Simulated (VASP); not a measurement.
# SiO2 (P3_121) in VASP: a series of runs, part 2 of 2

VASP 6.6.1. The steps go on from the part before.

## Step 3: Single point, PBE (strain +1.5%)

Contents of INCAR:

```
PREC = Accurate ; ENCUT = 520
EDIFF = 1E-6 ; ISMEAR = 0
SIGMA = 0.01 ; LREAL = F
LASPH = T ; NELM = 100
ALGO = Normal ; ISIF = 2
LWAVE = F ; LCHARG = T
GGA = PE ; LVHAR = T
NBANDS = 34 ; KPAR = 2
```

Contents of KPOINTS:

```
regular mesh
0
Gamma
  6 6 2
```

Contents of POSCAR:

```
SiO2
1.0
    4.9895370000      0.0000000000      0.0000000000
   -2.4947685000      4.3210657951      0.0000000000
    0.0000000000      0.0000000000      5.4902365000
Si O
3 6
Direct
    0.5265855433      0.0000000000      0.3333333333
    0.0000000000      0.5265855433      0.6666666667
    0.4734144567      0.4734144567      0.0000000000
    0.1518561718      0.4133187587      0.8767137879
    0.5866812413      0.7385374131      0.2100471213
    0.2614625869      0.8481438282      0.5433804546
    0.4133187587      0.1518561718      0.1232862121
    0.7385374131      0.5866812413      0.7899528787
    0.8481438282      0.2614625869      0.4566195454
```

Potentials or basis: VASP PAW PBE potentials, release 64 (Si, O).

Started as:

```
> cat potpaw_PBE.64/Si/POTCAR potpaw_PBE.64/O/POTCAR > POTCAR
> mpirun -np 2 vasp_std > vasp.out
```

OUTCAR:

```text
PREC = Accurate
   ENCUT = 520
   EDIFF = 1E-6
   ISMEAR = 0
   LREAL = F
   LASPH = T
   NELM = 100
   ISIF = 2
   GGA = PE

 ion  position               nearest neighbor table
   1  0.527  0.000  0.333-   5 1.63   9 1.63   7 1.63   6 1.63   3 3.10   3 3.10   2 3.10   2 3.10

   2  0.000  0.527  0.667-   8 1.63   6 1.63   4 1.63   9 1.63   3 3.10   3 3.10   1 3.10   1 3.10

   3  0.473  0.473  0.000-   7 1.63   4 1.63   5 1.63   8 1.63   1 3.10   1 3.10   2 3.10   2 3.10

   4  0.152  0.413  0.877-   3 1.63   2 1.63
   5  0.587  0.739  0.210-   1 1.63   3 1.63
   6  0.261  0.848  0.543-   2 1.63   1 1.63
   7  0.413  0.152  0.123-   3 1.63   1 1.63
   8  0.739  0.587  0.790-   2 1.63   3 1.63
   9  0.848  0.261  0.457-   1 1.63   2 1.63

  LATTYP: Found a hexagonal cell.
 ALAT       =     4.9895370000
 C/A-ratio  =     1.1003498922

  Lattice vectors:

 A1 = (   4.9895370000,   0.0000000000,   0.0000000000)
[... 187 lines left out ...]
 fundamental gap:      5.7216002810
 Fermi energy:         0.8665789786

 k-point     1 :       0.0000    0.0000    0.0000
  band No.  band energies     occupation
      1     -18.5075      2.00000
      2     -17.0552      2.00000
      3     -17.0552      2.00000
      4     -16.4410      2.00000
      5     -16.4142      2.00000
      6     -16.4142      2.00000
[... 507 lines left out ...]
     33      12.2258      0.00000
     34      12.2425      0.00000

------------------------ aborting loop because EDIFF is reached ----------------------------------------

  FORCE on cell =-STRESS in cart. coord.  units (eV):
  Direction    XX          YY          ZZ          XY          YZ          ZX
  --------------------------------------------------------------------------------------
  -------------------------------------------------------------------------------------
  Total        0.4644346      0.4644346      0.4052505      0.0000000      0.0000000      0.0000000
  in kB        6.2862694      6.2862694      5.4851931      0.0000000      0.0000000      0.0000000
  external PRESSURE =       6.0192440 kB  Pullay stress =       0.0000000 kB

 VOLUME and BASIS-vectors are now :
 -----------------------------------------------------------------------------
  energy-cutoff  :      520.00
  volume of cell :      118.37
      direct lattice vectors                 reciprocal lattice vectors
     4.989537000  0.000000000  0.000000000     0.200419398  0.115712193  0.000000000
    -2.494768500  4.321065795  0.000000000     0.000000000  0.231424386  0.000000000
     0.000000000  0.000000000  5.490236500     0.000000000  0.000000000  0.182141516

 POSITION                                       TOTAL-FORCE (eV/Angst)
 -----------------------------------------------------------------------------------
      2.62742      0.00000      1.83008         0.013470     -0.000000     -0.000000
     -1.31371      2.27541      3.66016        -0.006735      0.011665     -0.000000
      1.18106      2.04566      0.00000        -0.006735     -0.011665     -0.000000
     -0.27344      1.78598      4.81337         0.000777      0.011402     -0.004601
      1.08479      3.19127      1.15321        -0.010263     -0.005028     -0.004601
     -0.81135      3.66489      2.98329         0.009486     -0.006374     -0.004601
      1.68342      0.65618      0.67687         0.009486      0.006374      0.004601
      2.22133      2.53509      4.33703         0.000777     -0.011402      0.004601
      3.57956      1.12980      2.50695        -0.010263      0.005028      0.004601
 -----------------------------------------------------------------------------------
    total drift:                                0.000001      0.000002     -0.000000

  FREE ENERGIE OF THE ION-ELECTRON SYSTEM (eV)
  ---------------------------------------------------
  free  energy   TOTEN  =       -71.1383225734 eV

  energy  without entropy=      -71.1383225734  energy(sigma->0) =      -71.13832257
```

OSZICAR:

```text
N       E                     dE             d eps       ncg     rms          rms(c)
DAV:   1     0.276557563915E+03    0.27656E+03   -0.25112E+04   952   0.130E+03
DAV:   2    -0.620740007651E+02   -0.33863E+03   -0.32838E+03  1232   0.301E+02
DAV:   3    -0.803067497806E+02   -0.18233E+02   -0.18155E+02  1184   0.737E+01
DAV:   4    -0.805098306348E+02   -0.20308E+00   -0.20281E+00  1200   0.866E+00
DAV:   5    -0.805128333661E+02   -0.30027E-02   -0.30009E-02  1200   0.105E+00    0.248E+01
DAV:   6    -0.710854271604E+02    0.94274E+01   -0.34531E+01  1128   0.312E+01    0.119E+01
DAV:   7    -0.711214231132E+02   -0.35996E-01   -0.10373E+00  1144   0.489E+00    0.429E+00
DAV:   8    -0.711239344624E+02   -0.25113E-02   -0.44704E-02  1198   0.159E+00    0.170E+00
DAV:   9    -0.711366758865E+02   -0.12741E-01   -0.26240E-02  1080   0.115E+00    0.335E-01
DAV:  10    -0.711383436487E+02   -0.16678E-02   -0.32505E-03  1156   0.298E-01    0.102E-01
DAV:  11    -0.711383115009E+02    0.32148E-04   -0.83347E-04  1136   0.170E-01    0.163E-02
DAV:  12    -0.711383202634E+02   -0.87624E-05   -0.24363E-05  1220   0.281E-02    0.170E-02
DAV:  13    -0.711383219252E+02   -0.16619E-05   -0.11709E-05  1104   0.186E-02    0.395E-03
DAV:  14    -0.711383225734E+02   -0.64822E-06   -0.53044E-07   872   0.419E-03
   1 F= -.71138323E+02 E0= -.71138323E+02  d E =-.219835E-60
```

Wall time 29 s (2 MPI ranks of AMD EPYC 7R13 (Zen 3), shared host); peak memory 0.22 GiB.

Results:

| Quantity | Value |
| --- | --- |
| Free energy | -71.1383 eV |
| Pressure | 0.6 GPa |
| Largest force | 0.013 eV/Å |
| Band gap on the k mesh | 5.72 eV (least direct gap 6.04 eV) |

Forces on the atoms (eV/Å):
```
Si   0.013  0.000  0.000
Si  -0.007  0.012  0.000
Si  -0.007 -0.012  0.000
O    0.001  0.011 -0.005
O   -0.010 -0.005 -0.005
O    0.009 -0.006 -0.005
O    0.009  0.006  0.005
O    0.001 -0.011  0.005
O   -0.010  0.005  0.005
```

Stress tensor (GPa, compression positive):
```
0.63 0.00 0.00
0.00 0.63 0.00
0.00 0.00 0.55
```

Levels at points of the mesh, in eV from the valence-band top:
```tsv
k point	band 20	band 21	band 22	band 23	band 24	band 25	band 26	band 27	band 28	band 29
(0.00, 0.00, 0.00)	-0.96	-0.96	-0.58	-0.32	-0.32	5.72	9.10	9.10	9.45	9.45
(0.50, 0.00, 0.00)	-1.07	-1.01	-0.77	-0.26	-0.03	7.91	8.69	9.44	9.50	10.23
(0.00, 0.00, 0.50)	-1.51	-1.15	-0.17	-0.17	-0.10	7.64	7.64	8.85	9.55	9.55
(0.50, 0.00, 0.50)	-1.13	-0.85	-0.79	-0.59	-0.19	8.45	9.00	9.44	9.63	10.01
```

Caveat: the k points lie up to 0.57 Å⁻¹ apart; the cell differs from its parent crystal (strain +1.5%). A k mesh can miss the band edges.

## Step 4: Single point, PBE (biaxial xy strain +2.0%)

Contents of INCAR:

```
SYSTEM = SiO2
ALGO = Normal ; EDIFF = 1E-6
ENCUT = 520 ; GGA = PE
ISIF = 2 ; ISMEAR = 0
KPAR = 2 ; LASPH = .TRUE.
LCHARG = .FALSE. ; LREAL = .FALSE.
LWAVE = .FALSE. ; NBANDS = 34
NELM = 100 ; PREC = Accurate
SIGMA = 0.01
```

Contents of KPOINTS:

```
k-points
0
G
  6 6 2
  0 0 0
```

Contents of POSCAR:

```
SiO2
1.0
    5.0141160000      0.0000000000      0.0000000000
   -2.5070580000      4.3423518335      0.0000000000
    0.0000000000      0.0000000000      5.4091000000
Si O
3 6
Direct
    0.5276085153      0.0000000000      0.3333333333
    0.0000000000      0.5276085153      0.6666666667
    0.4723914847      0.4723914847      0.0000000000
    0.1507488057      0.4133765561      0.8788894789
    0.5866234439      0.7373722496      0.2122228123
    0.2626277504      0.8492511943      0.5455561456
    0.4133765561      0.1507488057      0.1211105211
    0.7373722496      0.5866234439      0.7877771877
    0.8492511943      0.2626277504      0.4544438544
```

Started as:

```
> cat potpaw_PBE.64/Si/POTCAR potpaw_PBE.64/O/POTCAR > POTCAR
> mpirun -np 2 vasp_std > vasp.out
```

Run time: 28 s. Hardware: 2 MPI ranks of AMD EPYC 7R13 (Zen 3), shared host; peak memory 0.21 GiB.

The run converged. Its results:

* Free energy: -71.1277 eV
* Pressure: 0.9 GPa
* Largest force: 0.016 eV/Å
* Band gap on the k mesh: 5.72 eV (least direct gap 6.05 eV)

Forces on the atoms (eV/Å):
```
Si   0.016  0.000  0.000
Si  -0.008  0.014  0.000
Si  -0.008 -0.014  0.000
O    0.002  0.012 -0.004
O   -0.011 -0.004 -0.004
O    0.009 -0.008 -0.004
O    0.009  0.008  0.004
O    0.002 -0.012  0.004
O   -0.011  0.004  0.004
```

Stress tensor (GPa, compression positive):
```
0.38 0.00 0.00
0.00 0.38 0.00
0.00 0.00 1.84
```

Levels at points of the mesh, in eV from the valence-band top:
```tsv
k point	band 21	band 22	band 23	band 24	band 25	band 26	band 27	band 28
(0.00, 0.00, 0.00)	-0.97	-0.68	-0.33	-0.33	5.72	9.11	9.11	9.47
(0.50, 0.00, 0.00)	-1.04	-0.77	-0.25	-0.04	7.90	8.68	9.45	9.46
(0.00, 0.00, 0.50)	-1.22	-0.21	-0.21	-0.09	7.66	7.66	8.92	9.62
(0.50, 0.00, 0.50)	-0.87	-0.81	-0.59	-0.21	8.44	9.06	9.47	9.59
```

Caveat: the k points lie up to 0.58 Å⁻¹ apart; the cell differs from its parent crystal (biaxial xy strain +2.0%).

## Step 5: Summary

```tsv
cell	gap on the mesh (eV)	pressure (GPa)	largest force (eV/Å)
a = 4.891, b = 4.891, c = 5.382 Å, angles 90.0, 90.0, 120.0°, 9 atoms, strain -0.5%	5.88	3.1	0.02
a = 4.990, b = 4.990, c = 5.490 Å, angles 90.0, 90.0, 120.0°, 9 atoms, strain +1.5%	5.72	0.6	0.01
a = 5.014, b = 5.014, c = 5.409 Å, angles 90.0, 90.0, 120.0°, 9 atoms, biaxial xy strain +2.0%	5.72	0.9	0.02
```

Alike in all rows: task single point; level PBE; potentials or basis VASP PAW PBE potentials, release 64 (Si, O); no spin polarisation; k mesh 6 × 6 × 2; cutoff (eV) 520; smearing gaussian 0.01 eV.

Caveats: all runs use coarse meshes.

Total energies depend on the potentials used, so only differences within one code and one set of settings carry meaning.
